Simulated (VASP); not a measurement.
## A VASP study of SrCuSe2 (RPBE + D3(BJ)): structure first, properties next

Aim: relax SrCuSe2, then compute properties on the relaxed cell. The steps: first try, rough relaxation of the start cell, full relaxation (RPBE + D3(BJ)), density, ELF and potential (RPBE + D3(BJ)), band structure (RPBE + D3(BJ)), density of states (RPBE + D3(BJ)) and zone-centre phonons (RPBE + D3(BJ)). The cell is invented: it takes the structure of a Materials Project entry for BaCuS2 (space group 119 there), with some of its atoms replaced by other elements, volume scaled by an estimate. It may not be a known or stable phase.

Method: RPBE with D3(BJ), no spin polarisation; plane waves and PAW (Sr_sv, Se, Cu); invented cell, in VASP 6.6.1.

## (1) Starting point

Before any relaxation, the start is as follows. Symmetry: I-4m2, No. 119, tetragonal system. The conventional cell has a = 3.981 Å, b = 3.981 Å, c = 10.976 Å, α = 90.00°, β = 90.00°, γ = 90.00°. Nearest to Sr lie 10 Se at 3.24 to 3.89 Å and 4 Cu at 3.39 Å. Se has 2 Cu at 2.30 Å and 5 Sr at 3.24 to 3.89 Å nearest. Nearest to Cu lie 4 Se at 2.30 Å. It derives from BaCuS2. it takes the structure of a Materials Project entry for BaCuS2 (space group 119 there), with some of its atoms replaced by other elements, volume scaled by an estimate. Farther neighbours and most contacts between anions are not listed.

As a file:

```cif
data_structure
_symmetry_space_group_name_H-M 'I-4m2'
_symmetry_Int_Tables_number 119
_cell_length_a 3.9811
_cell_length_b 3.9811
_cell_length_c 10.9762
_cell_angle_alpha 90.000
_cell_angle_beta 90.000
_cell_angle_gamma 90.000
_cell_volume 173.96
loop_
_atom_site_label
_atom_site_type_symbol
_atom_site_symmetry_multiplicity
_atom_site_Wyckoff_symbol
_atom_site_fract_x
_atom_site_fract_y
_atom_site_fract_z
_atom_site_occupancy
Sr1 Sr 2 a 0.00000 0.00000 0.00000 1
Se1 Se 4 e 0.50000 0.50000 0.14552 1
Cu1 Cu 2 c 0.00000 0.50000 0.25000 1
```

## (2) First try

This run is made with a changed input; what comes of it follows.

Input file INCAR:

```
SYSTEM = SrCuSe2
PREC = Accurate
ENCUT = 400
EDIFF = 1E-06
NELM = 56
ISMEAR = 0
SIGMA = 0.05
LREAL = .FALSE.
ALGO = Normal
GGA = RP
IVDW = 12
NBANDS = 22
LORBIT = 11
LWAVE = .FALSE.
LCHARG = .FALSE.
KPAR = 2
IBRION = 1
NSW = 30
ISIF = 3
EDIFFG = -0.01
POTIM = 2
```

Input file POSCAR:

```
SrCuSe2
1.0
   -1.9905550000      1.9905550000      5.4880760000
    1.9905550000     -1.9905550000      5.4880760000
    1.9905550000      1.9905550000     -5.4880760000
Sr Se Cu
1 2 1
Direct
    0.0000000000      0.0000000000      0.0000000000
    0.6455160000      0.6455160000      0.0000000000
    0.3544840000      0.3544840000      0.0000000000
    0.7500000000      0.2500000000      0.5000000000
```

Input file KPOINTS:

```
Automatic mesh
0
Gamma
9 9 9
0 0 0
```

The projector-augmented-wave data sets are Sr_sv, Se and Cu (PBE family, release 64).

Run with:

```sh
> mpirun -np 2 vasp_std
```

What it wrote:

```text
[banner, memory and clock lines left out]
running    2 mpi-ranks, on    1 nodes
[...]
|                                                                             |
|               ----> ADVICE to this user running VASP <----                  |
|                                                                             |
|     You enforced a specific xc type in the INCAR file but a different       |
|     [... a line on the potential file left out ...]
|     I HOPE YOU KNOW WHAT YOU ARE DOING!                                     |
|                                                                             |

 LDA part: xc-table for (Slater+PW92), standard interpolation
 POSCAR, INCAR and KPOINTS ok, starting setup
[...]
entering main loop
       N       E                     dE             d eps       ncg     rms          rms(c)
DAV:   1     0.229059451434E+03    0.22906E+03   -0.12441E+04  3300   0.128E+03
DAV:   2     0.426776263371E+01   -0.22479E+03   -0.21303E+03  3468   0.319E+02
DAV:   3    -0.154437453853E+02   -0.19712E+02   -0.18773E+02  4366   0.944E+01
DAV:   4    -0.164107053756E+02   -0.96696E+00   -0.96126E+00  5346   0.187E+01
[...]
DAV:  18    -0.144156171754E+02    0.86329E-06   -0.39412E-05  5254   0.488E-02    0.123E-02
DAV:  19    -0.144156161065E+02    0.10689E-05   -0.63539E-07  2862   0.283E-02    0.874E-03
DAV:  20    -0.144156157053E+02    0.40121E-06   -0.60684E-06  5012   0.657E-02
   1 F= -.22441972E+02 E0= -.22440250E+02  d E =-.224420E+02
[... from here on, the cycles between the ionic steps are left out ...]
   2 F= 0.65415723E+01 E0= 0.65422814E+01  d E =0.289835E+02
   3 F= -.22487321E+02 E0= -.22485691E+02  d E =-.290289E+02
[...]
hard stop encountered!  aborting job ...
[...]
|     The electronic self-consistency was not achieved in the given           |
[...]
soft stop encountered!  aborting job ...
   4 F= -.22825385E+02 E0= -.22824114E+02  d E =-.254124E-02
 deleting file STOPCAR
```

The job ended after 4.1 min (2 MPI ranks of AMD EPYC 9R45, shared host; peak memory 0.66 GiB).

Lines that name or quote the potential files are left out of all logs, and their timing lines are given in words.

The run was stopped at its time limit, by a STOPCAR file.

By then 3 ionic steps had been finished.

The fault in the input: ionic step far too long (POTIM = 2.0 and IBRION = 1). Lower POTIM, or use IBRION = 2.

## (3) Rough relaxation of the start cell

The start is only an estimate, so a cheap relaxation brings it near a minimum before any careful run.

Input file INCAR:

```
SYSTEM = SrCuSe2
PREC = Normal
ENCUT = 400
EDIFF = 1E-05
NELM = 60
ISMEAR = 0
SIGMA = 0.05
LREAL = .FALSE.
ALGO = Fast
GGA = RP
IVDW = 12
NBANDS = 22
LORBIT = 11
LWAVE = .FALSE.
LCHARG = .FALSE.
KPAR = 2
IBRION = 2
NSW = 40
ISIF = 3
EDIFFG = -0.04
```

POSCAR is that of step 2.

Input file KPOINTS:

```
Automatic mesh
0
Gamma
6 6 6
0 0 0
```

Run with:

```sh
> mpirun -np 2 vasp_std
```

What it wrote:

```text
[banner, memory and clock lines left out]
running    2 mpi-ranks, on    1 nodes
 distrk:  each k-point on    1 cores,    2 groups
 distr:  one band on    1 cores,    1 groups

 POSCAR found type information on POSCAR SrSeCu
 POSCAR found :  3 types and       4 ions
 [... a notice as in an earlier step ...]

 LDA part: xc-table for (Slater+PW92), standard interpolation
 POSCAR, INCAR and KPOINTS ok, starting setup
 FFT: planning ... GRIDC
 FFT: planning ... GRID_SOFT
 FFT: planning ... GRID
 WAVECAR not read
 entering main loop
       N       E                     dE             d eps       ncg     rms          rms(c)
DAV:   1     0.230085550535E+03    0.23009E+03   -0.12508E+04  1320   0.129E+03
DAV:   2     0.423791406810E+01   -0.22585E+03   -0.21430E+03  1392   0.317E+02
DAV:   3    -0.155227098755E+02   -0.19761E+02   -0.18865E+02  1796   0.947E+01
DAV:   4    -0.164188596982E+02   -0.89615E+00   -0.89136E+00  2140   0.183E+01
DAV:   5    -0.164494300149E+02   -0.30570E-01   -0.30548E-01  1856   0.288E+00    0.217E+01
RMM:   6    -0.178955194560E+02   -0.14461E+01   -0.46419E+01  1422   0.801E+01    0.142E+01
RMM:   7    -0.142949495899E+02    0.36006E+01   -0.17292E+01  1462   0.560E+01    0.672E+00
RMM:   8    -0.145314821198E+02   -0.23653E+00   -0.21298E+00  1391   0.197E+01    0.382E+00
RMM:   9    -0.144357283280E+02    0.95754E-01   -0.11255E+00  1488   0.142E+01    0.141E+00
RMM:  10    -0.144195092903E+02    0.16219E-01   -0.23591E-01  1721   0.331E+00    0.776E-01
RMM:  11    -0.144227644432E+02   -0.32552E-02   -0.45249E-02  1889   0.833E-01    0.862E-01
RMM:  12    -0.144204277921E+02    0.23367E-02   -0.65964E-03  1935   0.390E-01    0.808E-01
RMM:  13    -0.144217283651E+02   -0.13006E-02   -0.44233E-03  1781   0.406E-01    0.820E-01
RMM:  14    -0.144358211184E+02   -0.14093E-01   -0.12356E-02  1805   0.923E-01    0.121E+00
RMM:  15    -0.144341452968E+02    0.16758E-02   -0.16268E-03  1926   0.229E-01    0.118E+00
RMM:  16    -0.144363376031E+02   -0.21923E-02   -0.10097E-03  1804   0.168E-01    0.123E+00
RMM:  17    -0.144176559436E+02    0.18682E-01   -0.18144E-02  2073   0.110E+00    0.699E-01
RMM:  18    -0.144112900524E+02    0.63659E-02   -0.69143E-02  2202   0.197E+00    0.354E-01
RMM:  19    -0.144103359461E+02    0.95411E-03   -0.27802E-03  1773   0.369E-01    0.263E-01
RMM:  20    -0.144110565552E+02   -0.72061E-03   -0.85502E-04  1616   0.216E-01    0.328E-01
RMM:  21    -0.144097276084E+02    0.13289E-02   -0.22094E-03  1749   0.378E-01    0.131E-01
RMM:  22    -0.144095968435E+02    0.13076E-03   -0.64785E-04  1612   0.162E-01    0.657E-02
RMM:  23    -0.144096742973E+02   -0.77454E-04   -0.17000E-04  1224   0.148E-01    0.949E-02
RMM:  24    -0.144097867163E+02   -0.11242E-03   -0.21491E-04  1347   0.821E-02    0.121E-01
RMM:  25    -0.144096634928E+02    0.12322E-03   -0.57488E-05  1140   0.835E-02    0.859E-02
RMM:  26    -0.144095855317E+02    0.77961E-04   -0.17736E-04  1472   0.764E-02    0.455E-02
RMM:  27    -0.144095747595E+02    0.10772E-04   -0.45232E-05  1128   0.440E-02    0.291E-02
RMM:  28    -0.144095756177E+02   -0.85812E-06   -0.93878E-06   842   0.334E-02
   1 F= -.22435932E+02 E0= -.22433730E+02  d E =-.224359E+02
 curvature:   0.00 expect dE= 0.000E+00 dE for cont linesearch  0.000E+00
 trial: gam= 0.00000 g(F)=  0.196E+00 g(S)=  0.118E+01 ort = 0.000E+00 (trialstep = 0.100E+01)
 search vector abs. value=  0.138E+01
 bond charge predicted
       N       E                     dE             d eps       ncg     rms          rms(c)
DAV:   1    -0.334503179226E+02   -0.19041E+02   -0.27157E+02  1634   0.317E+02    0.613E+01
RMM:   2    -0.410788203617E+02   -0.76285E+01   -0.40717E+02  1629   0.321E+02    0.302E+01
RMM:   3    -0.569422161002E+01    0.35385E+02   -0.17853E+02  1411   0.129E+02    0.136E+01
RMM:   4    -0.109515243292E+02   -0.52573E+01   -0.94197E+01  1545   0.982E+01    0.137E+01
RMM:   5    -0.159282306131E+02   -0.49767E+01   -0.23440E+01  1510   0.630E+01    0.135E+01
RMM:   6    -0.157313193548E+02    0.19691E+00   -0.30559E+00  1512   0.146E+01    0.118E+01
RMM:   7    -0.133676322672E+02    0.23637E+01   -0.17472E+00  1570   0.141E+01    0.872E+00
RMM:   8    -0.114246271967E+02    0.19430E+01   -0.51658E+00  1735   0.235E+01    0.299E+00
RMM:   9    -0.113374227591E+02    0.87204E-01   -0.91606E-01  1724   0.719E+00    0.160E+00
RMM:  10    -0.113552610772E+02   -0.17838E-01   -0.46369E-01  1860   0.397E+00    0.761E-01
RMM:  11    -0.115106458947E+02   -0.15538E+00   -0.62334E-01  1926   0.730E+00    0.292E+00
RMM:  12    -0.114384382173E+02    0.72208E-01   -0.82268E-02  1744   0.301E+00    0.202E+00
RMM:  13    -0.114384245974E+02    0.13620E-04   -0.46069E-02  1906   0.114E+00    0.196E+00
RMM:  14    -0.114336689447E+02    0.47557E-02   -0.74267E-03  1989   0.825E-01    0.188E+00
RMM:  15    -0.114492644206E+02   -0.15595E-01   -0.55082E-03  1818   0.106E+00    0.204E+00
RMM:  16    -0.113904929093E+02    0.58772E-01   -0.10900E-01  2047   0.360E+00    0.115E+00
RMM:  17    -0.113774320384E+02    0.13061E-01   -0.67161E-02  1994   0.271E+00    0.419E-01
RMM:  18    -0.113754631605E+02    0.19689E-02    0.17483E-02  1996   0.580E-01    0.317E-01
RMM:  19    -0.113759305383E+02   -0.46738E-03   -0.50530E-03  1897   0.339E-01    0.288E-01
RMM:  20    -0.113751511158E+02    0.77942E-03    0.66692E-03  1816   0.351E-01    0.147E-01
RMM:  21    -0.113753409407E+02   -0.18982E-03   -0.23106E-03  1840   0.262E-01    0.510E-02
RMM:  22    -0.113749388573E+02    0.40208E-03    0.40853E-03  1672   0.272E-01    0.751E-02
RMM:  23    -0.113750281840E+02   -0.89327E-04   -0.14014E-03  1648   0.232E-01    0.409E-02
RMM:  24    -0.113746877454E+02    0.34044E-03    0.31559E-03  1511   0.187E-01    0.157E-02
RMM:  25    -0.113747014225E+02   -0.13677E-04   -0.40948E-04  1428   0.176E-01    0.961E-03
RMM:  26    -0.113744225159E+02    0.27891E-03    0.25445E-03  1275   0.158E-01    0.868E-03
RMM:  27    -0.113743863884E+02    0.36127E-04    0.10237E-04  1151   0.150E-01    0.969E-03
RMM:  28    -0.113740942058E+02    0.29218E-03    0.26540E-03  1120   0.149E-01    0.984E-03
RMM:  29    -0.113740434907E+02    0.50715E-04    0.23787E-04  1047   0.138E-01    0.126E-02
RMM:  30    -0.113738362581E+02    0.20723E-03    0.18099E-03  1101   0.144E-01    0.199E-02
[...]
RMM:  49    -0.113728782153E+02    0.44665E-04    0.11676E-04   750   0.968E-02    0.173E-02
RMM:  50    -0.113729182318E+02   -0.40017E-04   -0.72939E-04   512   0.952E-02    0.173E-02
RMM:  51    -0.113728806410E+02    0.37591E-04    0.45156E-05   457   0.943E-02    0.178E-02
RMM:  52    -0.113729245289E+02   -0.43888E-04   -0.76586E-04   673   0.972E-02    0.190E-02
RMM:  53    -0.113728963216E+02    0.28207E-04   -0.53767E-05   465   0.942E-02    0.192E-02
RMM:  54    -0.113729370881E+02   -0.40766E-04   -0.74461E-04   444   0.942E-02    0.191E-02
RMM:  55    -0.113729173318E+02    0.19756E-04   -0.14222E-04   596   0.953E-02    0.191E-02
RMM:  56    -0.113729555188E+02   -0.38187E-04   -0.72264E-04   451   0.930E-02    0.188E-02
RMM:  57    -0.113729425898E+02    0.12929E-04   -0.21313E-04   503   0.942E-02    0.190E-02
RMM:  58    -0.113729779004E+02   -0.35311E-04   -0.69580E-04   434   0.933E-02    0.189E-02
RMM:  59    -0.113729699895E+02    0.79108E-05   -0.26461E-04   424   0.933E-02    0.192E-02
RMM:  60    -0.113730042487E+02   -0.34259E-04   -0.68872E-04   577   0.954E-02
 [... a notice as in an earlier step ...]

   2 F= -.21955842E+02 E0= -.21954714E+02  d E =0.480089E+00
[... from here on, the cycles between the ionic steps are left out ...]
   3 F= -.23000783E+02 E0= -.22999656E+02  d E =-.564851E+00
   4 F= -.23022864E+02 E0= -.23021873E+02  d E =-.586932E+00
   5 F= -.23024385E+02 E0= -.23023440E+02  d E =-.588453E+00
   6 F= -.23147649E+02 E0= -.23146152E+02  d E =-.123265E+00
   7 F= -.23148380E+02 E0= -.23146951E+02  d E =-.123996E+00
   8 F= -.23152236E+02 E0= -.23150823E+02  d E =-.385608E-02
   9 F= -.23156097E+02 E0= -.23154687E+02  d E =-.771633E-02
  10 F= -.23155914E+02 E0= -.23154500E+02  d E =-.753400E-02
  11 F= -.23156033E+02 E0= -.23154619E+02  d E =-.765249E-02
  12 F= -.23156054E+02 E0= -.23154640E+02  d E =-.767334E-02
  13 F= -.23156669E+02 E0= -.23155317E+02  d E =-.615540E-03
  14 F= -.23157511E+02 E0= -.23156316E+02  d E =-.145728E-02
 curvature:  -1.79 expect dE=-0.123E-02 dE for cont linesearch -0.136E-04
 trial: gam= 0.87557 g(F)=  0.928E-04 g(S)=  0.594E-03 ort = 0.797E-04 (trialstep = 0.783E+00)
 search vector abs. value=  0.147E-02
 bond charge predicted
       N       E                     dE             d eps       ncg     rms          rms(c)
DAV:   1    -0.133110770106E+02   -0.44491E-01   -0.11108E-01  1644   0.536E+00    0.562E-01
RMM:   2    -0.133094330278E+02    0.16440E-02   -0.30573E-02  1446   0.233E+00    0.342E-01
RMM:   3    -0.133072750961E+02    0.21579E-02   -0.96484E-03  1402   0.139E+00    0.179E-01
RMM:   4    -0.133069040793E+02    0.37102E-03   -0.22984E-03  1539   0.440E-01    0.837E-02
RMM:   5    -0.133069562048E+02   -0.52126E-04   -0.63055E-04  1560   0.162E-01    0.795E-02
RMM:   6    -0.133069578626E+02   -0.16578E-05   -0.62100E-05  1216   0.633E-02
  15 F= -.23157552E+02 E0= -.23156395E+02  d E =-.414593E-04
 trial-energy change:   -0.000041  1 .order   -0.000316   -0.000593   -0.000040
 step:   0.8394(harm=  0.8394)  dis= 0.00063  next Energy=   -23.157829 (dE=-0.318E-03)
 reached required accuracy - stopping structural energy minimisation
```

The job ended after 2.8 min (2 MPI ranks; peak memory 0.42 GiB).

OUTCAR, selected parts (step 3):

```text
ion  position               nearest neighbor table
   1  0.000  0.000  0.000-   3 3.24   2 3.24   2 3.24   2 3.24   2 3.24   3 3.24   3 3.24   3 3.24
                             4 3.39   4 3.39   4 3.39   4 3.39   3 3.89   2 3.89
   2  0.646  0.646  0.000-   4 2.30   4 2.30   1 3.24   1 3.24   1 3.24   1 3.24   1 3.89
   3  0.354  0.354  0.000-   4 2.30   4 2.30   1 3.24   1 3.24   1 3.24   1 3.24   1 3.89
   4  0.750  0.250  0.500-   3 2.30   2 2.30   3 2.30   2 2.30   1 3.39   1 3.39   1 3.39   1 3.39

  LATTYP: Found a body centered tetragonal cell.
 ALAT       =     3.9811100000
 C/A-ratio  =     2.7570582074

 Subroutine GETGRP returns: Found  8 space group operations
 (whereof  8 operations were pure point group operations)

The static configuration has the point symmetry D_2d.

 Found     30 irreducible k-points:

   k-points           NKPTS =     30   k-points in BZ     NKDIM =     30   number of bands    NBANDS=     22

   dimension x,y,z NGX =    30 NGY =   30 NGZ =   30
   dimension x,y,z NGXF=    60 NGYF=   60 NGZF=   60

   ENCUT  =  400.0 eV  29.40 Ry    5.42 a.u.  10.06 10.06 10.06*2*pi/ulx,y,z

   NELECT =      33.0000    total number of electrons

 k-points in reciprocal lattice and weights: Automatic mesh
   0.00000000  0.00000000  0.00000000       0.005
   0.16666667  0.00000000 -0.00000000       0.037
   0.33333333 -0.00000000  0.00000000       0.037
   0.50000000  0.00000000  0.00000000       0.019
   0.16666667  0.16666667  0.00000000       0.037
   0.33333333  0.16666667  0.00000000       0.074
   0.50000000  0.16666667  0.00000000       0.074
  -0.33333333  0.16666667 -0.00000000       0.074
  -0.16666667  0.16666667  0.00000000       0.019
[...]
-0.33333333 -0.33333333  0.33333333       0.009
   0.50000000  0.50000000  0.50000000       0.005

 Edisp (eV)   -9.89092

 average (electrostatic) potential at core
       1 -34.7854       2 -52.6011       3 -52.6011       4 -66.1204

 E-fermi :   5.9093

 k-point     1 :       0.0000    0.0000    0.0000
  band No.  band energies     occupation
    ...
     12       2.6944      2.00000
     13       3.3936      2.00000
     14       3.3936      2.00000
     15       5.4479      2.00000
     16       5.4480      2.00000
     17       6.6895      0.00000
     18       7.7254      0.00000
     19       9.1721      0.00000
     20      10.7559      0.00000
     21      11.1454      0.00000
    ...

 k-point     2 :       0.1667    0.0000   -0.0000
  band No.  band energies     occupation
    ...
     12       2.5756      2.00000
     13       2.9843      2.00000
     14       3.7408      2.00000
     15       4.4944      2.00000
     16       5.1934      2.00000
     17       7.2704      0.00000
     18       7.6949      0.00000
     19      10.2102      0.00000
     20      10.8697      0.00000
     21      11.5640      0.00000
    ...

 k-point     3 :       0.3333   -0.0000    0.0000
  band No.  band energies     occupation
    ...
     12       2.3651      2.00000
     13       2.7145      2.00000
     14       3.9996      2.00000
     15       4.1187      2.00000
     16       5.0970      2.00000
     17       6.4278      0.00000
     18       8.8393      0.00000
     19       9.7369      0.00000
     20      10.8145      0.00000
     21      10.8628      0.00000
    ...

 Edisp (eV)   -9.85059

  Total      -0.06046    -0.06046     0.02005     0.00000     0.00000     0.00000
  in kB      -1.29561    -1.29561     0.42962     0.00000     0.00000     0.00000
  external pressure =       -0.72 kB  Pullay stress =        0.00 kB

  energy-cutoff  :      400.00
  volume of cell :       74.77
      direct lattice vectors                 reciprocal lattice vectors
    -1.904133592  1.904133592  5.155513496     0.000000000  0.262586618  0.096983550
     1.904133592 -1.904133592  5.155513496     0.262586618  0.000000000  0.096983550
     1.904133592  1.904133592 -5.155513496     0.262586618  0.262586618  0.000000000

 POSITION                                       TOTAL-FORCE (eV/Angst)
 -----------------------------------------------------------------------------------
      0.00000      0.00000     -0.00000        -0.000000     -0.000000     -0.000000
      0.00000      0.00000      6.52145         0.000000      0.000000      0.021422
      0.00000      0.00000      3.78957         0.000000      0.000000     -0.021422
      0.00000      1.90413      2.57776        -0.000000     -0.000000     -0.000000
 -----------------------------------------------------------------------------------
    total drift:                               -0.000004      0.000004      0.000000

  FREE ENERGIE OF THE ION-ELECTRON SYSTEM (eV)
  ---------------------------------------------------
  free  energy   TOTEN  =       -23.1575522831 eV

  energy  without entropy=      -23.1552375827  energy(sigma->0) =      -23.15639493

 reached required accuracy - stopping structural energy minimisation

 total charge
# of ion       s       p       d       tot
------------------------------------------
    1        2.016   5.830   0.318   8.164
    2        1.457   2.464   0.067   3.987
    3        1.457   2.464   0.067   3.987
    4        0.470   0.545   9.217  10.232
--------------------------------------------------
tot          5.399  11.303   9.668  26.370

[... 3 further parts left out ...]
```

CONTCAR:

```
SrCuSe2
   1.00000000000000
    -1.9041335916576629    1.9041335916576629    5.1555134961220288
     1.9041335916576629   -1.9041335916576629    5.1555134961220288
     1.9041335916576629    1.9041335916576629   -5.1555134961220288
  Sr              Se              Cu
     1     2     1
Direct
     0.0000000000000000    0.0000000000000000    0.0000000000000000
     0.6324738488937378    0.6324738488937378    0.0000000000000000
     0.3675261511062622    0.3675261511062622    0.0000000000000000
     0.7500000000000000    0.2500000000000000    0.5000000000000000
```

This run has no spin polarisation, although Cu can carry a moment. Its electron count is odd, so without a moment it is a metal by construction. The k-mesh is coarse for a metal. LASPH is off, so gradient terms of the non-spherical density inside the spheres are left out; for open d or f shells this can shift gaps and moments. This relaxation is a rough one on cheap settings, only to bring the start near its minimum. The PAW data sets were made with PBE, which is usual practice but a small mismatch for other functionals. After so large a change of volume the plane waves of the start cell no longer fit, so the final stress carries a basis-set error. The run keeps the 8 symmetry operations of its start, so it cannot find a distortion of lower symmetry.

(Continued in part 2 of 4.)

[Lines on the potential files, build, host, timing and source positions are cut from VASP's logs without a mark.]

[Logs are printed without paths, hosts, clocks, repeated set-up lines and the standing remarks that a program may print on its own settings, such as how far it seeks lower states.]

[Hosts, paths, dates, database ids (printed as entryN), source tags and the programs' standing remarks are cut or masked in the printed files.]

[A measured line is paired with the nearest computed mode of its activity, which favours agreement.]

[In band tables of VASP the shares of atoms and orbitals are scaled to a sum of 1 inside the atoms' spheres.]
